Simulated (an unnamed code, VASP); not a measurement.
# Cross-check of Sb (Antimony) between VASP and the unnamed code, part 2 of 2

Wanted: the spread between two codes on one cell, functional and k mesh. Of the first pair: The structure shown is the start of the unnamed-code relaxation below; VASP solves that cell, so the two are compared at the walk's first step.

VASP 6.6.1 and the unnamed code.

So far: The structure; the unnamed code: relaxation, r2SCAN; VASP: single point, r2SCAN, start cell, pair 1.

**3. VASP: single point, r2SCAN, start cell, pair 1 (continued)**

Level of this step: r2SCAN; plane waves and PAW (Sb) (VASP).

Numbers of over 12 decimals in the logs are rounded to 6 here.

Parts of OUTCAR (step 3):

```text
ion  position               nearest neighbor table
   1  0.231  0.231  0.231-   2 2.94   2 2.94   2 2.94   2 3.47   2 3.47   2 3.47
   2  0.769  0.769  0.769-   1 2.94   1 2.94   1 2.94   1 3.47   1 3.47   1 3.47

  LATTYP: Found a trigonal (rhomboedric) cell.
 ALAT       =     4.6348499102
 COS(alpha) =     0.5570243158

 Subroutine GETGRP returns: Found 12 space group operations
 (whereof 12 operations were pure point group operations)

The static configuration has the point symmetry D_3d.

 Found    344 irreducible k-points:

   k-points           NKPTS =    344   k-points in BZ     NKDIM =    344   number of bands    NBANDS=     11

   dimension x,y,z NGX =    32 NGY =   32 NGZ =   32
   dimension x,y,z NGXF=    64 NGYF=   64 NGZF=   64

   ENCUT  =  440.0 eV  32.34 Ry    5.69 a.u.   7.93  7.93  7.93*2*pi/ulx,y,z

   NELECT =      10.0000    total number of electrons

 k-points in reciprocal lattice and weights: Automatic mesh
   0.00000000  0.00000000  0.00000000       0.000
   0.06666667  0.00000000  0.00000000       0.002
   0.13333333  0.00000000 -0.00000000       0.002
   0.20000000  0.00000000  0.00000000       0.002
   0.26666667  0.00000000 -0.00000000       0.002
   0.33333333 -0.00000000 -0.00000000       0.002
   0.40000000  0.00000000  0.00000000       0.002
   0.46666667  0.00000000  0.00000000       0.002
   0.06666667  0.06666667  0.00000000       0.002
[...]
0.46666667  0.46666667  0.46666667       0.001
  -0.46666667  0.46666667  0.46666667       0.002

 average (electrostatic) potential at core
       1 -91.6732       2 -91.6732

 E-fermi :   6.5981

 k-point     1 :       0.0000    0.0000    0.0000
  band No.  band energies     occupation
      1      -6.4142      2.00000
      2       1.3919      2.00000
      3       4.3381      2.00000
      4       4.6434      2.00000
      5       4.6434      2.00000
      6       8.4286     -0.00000
      7       9.1421     -0.00000
      8       9.1422     -0.00000
      9      12.1279      0.00000
     10      12.1279      0.00000
    ...

 k-point     2 :       0.0667    0.0000    0.0000
  band No.  band energies     occupation
      1      -6.3650      2.00000
      2       1.1808      2.00000
      3       4.3677      2.00000
      4       4.6253      2.00000
      5       4.6960      2.00000
      6       8.4493     -0.00000
      7       9.0191     -0.00000
      8       9.0503     -0.00000
      9      11.8475      0.00000
     10      12.1014      0.00000
    ...

 k-point     3 :       0.1333    0.0000   -0.0000
  band No.  band energies     occupation
      1      -6.2181      2.00000
      2       0.6365      2.00000
      3       4.3754      2.00000
      4       4.5769      2.00000
      5       4.8793      2.00000
      6       8.3921     -0.00000
      7       8.7271     -0.00000
      8       8.7888     -0.00000
      9      11.5028      0.00000
     10      11.9930      0.00000
    ...

  Total       -0.2551725     -0.2551724     -0.1803934      0.0000000      0.0000000      0.0000000
  in kB       -6.3752933     -6.3752904     -4.5069931      0.0000000      0.0000000      0.0000000
  external PRESSURE =      -5.7525256 kB  Pullay stress =       0.0000000 kB

  energy-cutoff  :      440.00
  volume of cell :       64.13
      direct lattice vectors                 reciprocal lattice vectors
     2.181276000  1.259360000  3.890743000     0.229223629  0.132342354  0.085673439
    -2.181276000  1.259360000  3.890743000    -0.229223629  0.132342354  0.085673439
     0.000000000 -2.518720000  3.890743000     0.000000000 -0.264684708  0.085673439

 POSITION                                       TOTAL-FORCE (eV/Angst)
 -----------------------------------------------------------------------------------
      0.00000      0.00000      2.70063         0.000000      0.000000     -0.030480
      0.00000      0.00000      8.97159         0.000000      0.000000      0.030480
 -----------------------------------------------------------------------------------
    total drift:                               -0.000000      0.000000      0.000000

  FREE ENERGIE OF THE ION-ELECTRON SYSTEM (eV)
  ---------------------------------------------------
  free  energy   TOTEN  =       -51.3885693128 eV

  energy  without entropy=      -51.3903005887  energy(sigma->0) =      -51.38914640

 total charge
# of ion       s       p       d       tot
------------------------------------------
    1        1.194   1.144   0.032   2.370
    2        1.194   1.144   0.032   2.370
--------------------------------------------------
tot          2.388   2.288   0.065   4.740

[... 3 further parts left out ...]
```

The run ends at a pressure of -0.58 GPa, with forces up to 0.030 eV/Å.

**4. Comparison**

Known differences besides the potentials themselves: VASP keeps PBE cores, the unnamed code makes them for the functional; the data sets hold 30 valence electrons in the unnamed code (on its default PAW (the set named soft_2) files) and 10 in VASP; the cutoff is 500 eV in the unnamed code and 440 eV in VASP. Total energies have different zeros and are not compared.

The largest component of a force difference here is 51 meV/Å.

**5. The unnamed code: relaxation, r2SCAN**

This run makes the geometry at which the two programs are then compared.

The structure compared here is the end of the unnamed-code relaxation.

This is the run of step 2 again, met here at its other cell.

**6. VASP: single point, r2SCAN, cell relaxed in part, pair 2**

The same cell, functional, mesh and smearing now go to VASP, with its own data sets.

INCAR reads:

```
SYSTEM = Sb
PREC = Accurate
ENCUT = 550
EDIFF = 1E-06
NELM = 120
ISMEAR = 1
SIGMA = 0.2
LREAL = .FALSE.
ALGO = Normal
METAGGA = R2SCAN
LASPH = .TRUE.
NBANDS = 11
LORBIT = 11
LWAVE = .FALSE.
LCHARG = .FALSE.
ISIF = 2
GGA_COMPAT = .FALSE.
LMIXTAU = .TRUE.
KPAR = 2
```

POSCAR reads:

```
Sb
1.0
    2.1734233018      1.2548265284      3.9189079935
   -2.1734233018      1.2548265284      3.9189079935
    0.0000000000     -2.5096530566      3.9189079935
Sb
2
Direct
    0.2305439171      0.2305439171      0.2305439171
    0.7694560829      0.7694560829      0.7694560829
```

KPOINTS reads:

```
Automatic mesh
0
Gamma
15 15 15
0 0 0
```

Potentials, in the order of the species: Sb (PBE family, release 64).

Command:

```
$ mpirun -np 2 vasp_std
```

What it wrote:

```text
[banner, memory and clock lines left out]
running    2 mpi-ranks, on    1 nodes
[...]
[... a notice as in an earlier step ...]

 LDA part: xc-table for (None), standard interpolation
 POSCAR, INCAR and KPOINTS ok, starting setup
[...]
entering main loop
       N       E                     dE             d eps       ncg     rms          rms(c)
DAV:   1    -0.553232780496E+01   -0.55323E+01   -0.38626E+03  7568   0.775E+02
DAV:   2    -0.505639872621E+02   -0.45032E+02   -0.43645E+02 10050   0.118E+02
DAV:   3    -0.526446624375E+02   -0.20807E+01   -0.20590E+01  9143   0.288E+01
DAV:   4    -0.526636013763E+02   -0.18939E-01   -0.18934E-01  8668   0.323E+00
[...]
DAV:  14    -0.513890727827E+02   -0.33066E-04   -0.20788E-05  7763   0.307E-02    0.308E-03
DAV:  15    -0.513890857571E+02   -0.12974E-04   -0.20354E-05  7865   0.366E-02    0.588E-03
DAV:  16    -0.513890857406E+02    0.16577E-07   -0.41386E-07  4480   0.474E-03
   1 F= -.51389086E+02 E0= -.51389647E+02  d E =0.168266E-02
```

Hardware: 2 MPI ranks of Intel Xeon Platinum 8488C (Sapphire Rapids), shared host.

From OUTCAR (step 6):

```text
  Total       -0.1109665     -0.1109665     -0.1369601      0.0000000     -0.0000000      0.0000000
  in kB       -2.7724131     -2.7724131     -3.4218454      0.0000000     -0.0000000      0.0000000
  external PRESSURE =      -2.9888906 kB  Pullay stress =       0.0000000 kB

 POSITION                                       TOTAL-FORCE (eV/Angst)
 -----------------------------------------------------------------------------------
      0.00000      0.00000      2.71044         0.000000      0.000000      0.055742
      0.00000      0.00000      9.04628         0.000000     -0.000000     -0.055742
 -----------------------------------------------------------------------------------
    total drift:                                0.000000      0.000000      0.000000

  FREE ENERGIE OF THE ION-ELECTRON SYSTEM (eV)
  ---------------------------------------------------
  free  energy   TOTEN  =       -51.3890857406 eV

  energy  without entropy=      -51.3907684017  energy(sigma->0) =      -51.38964663

[... 1 part as in an earlier step ...]

[... 2 further parts left out ...]
[key lines of the parts left out:]
E-fermi :   6.6187
```

The run ends at a pressure of -0.30 GPa, with forces up to 0.056 eV/Å.

**7. Side by side**

What differs besides the data sets and the points named for the pairs above, as far as they apply: the data sets hold 30 valence electrons in the unnamed code (on its default PAW (the set named soft_2) files) and 10 in VASP; the cutoff is 500 eV in the unnamed code and 550 eV in VASP; the unnamed code's pressure holds a Pulay correction, VASP's none. Total energies have different zeros and are not compared.

Both answers:

```
      quantity  unnamed  VASP  difference
pressure (GPa)   -0.40  -0.30       -0.10
```

Forces (eV/Å; atoms numbered as in POSCAR):

```
atom      unnamed x, y, z          VASP x, y, z
 Sb1  0.000, 0.000, 0.000   0.000, 0.000, 0.056
 Sb2  0.000, 0.000, 0.000  0.000, 0.000, -0.056
```

The forces differ by 32 meV/Å r.m.s., where the r.m.s. force is 0.000 eV/Å in the unnamed code and 0.032 eV/Å in VASP: the atoms lie near their places of rest in the unnamed code, so a percentage would say little (all taken over all components).

**8. What came out**

| Quantity | Value |
| --- | --- |
| r.m.s. force difference (single point, r2SCAN, start cell, pair 1) | 29 meV/Å |
| r.m.s. force difference (single point, r2SCAN, cell relaxed in part, pair 2) | 32 meV/Å |

The r.m.s. force difference is 32 meV/Å (single point, r2SCAN, cell relaxed in part, pair 2), beyond the 12 meV/Å picked in this series as the mark of a large difference. The data sets hold unlike numbers of valence electrons (30 in the unnamed code and 10 in VASP), so part of the differences may come from the potentials. What causes the difference of the single point, r2SCAN, start cell, pair 1 pair stays open here. What causes the difference of the single point, r2SCAN, cell relaxed in part, pair 2 pair stays open here. How closely two codes agree says nothing of how well the functional describes the real material.

[Lines on the potential files, build, host, timing and source positions are cut from VASP's logs without a mark.]

[Logs are printed without paths, hosts, clocks, repeated set-up lines and the standing remarks that a program may print on its own settings, such as how far it seeks lower states.]

[Hosts, paths, dates, database ids (printed as entryN), source tags and the programs' standing remarks are cut or masked in the printed files.]

[VASP runs that did not converge can be left out without a line of their own.]
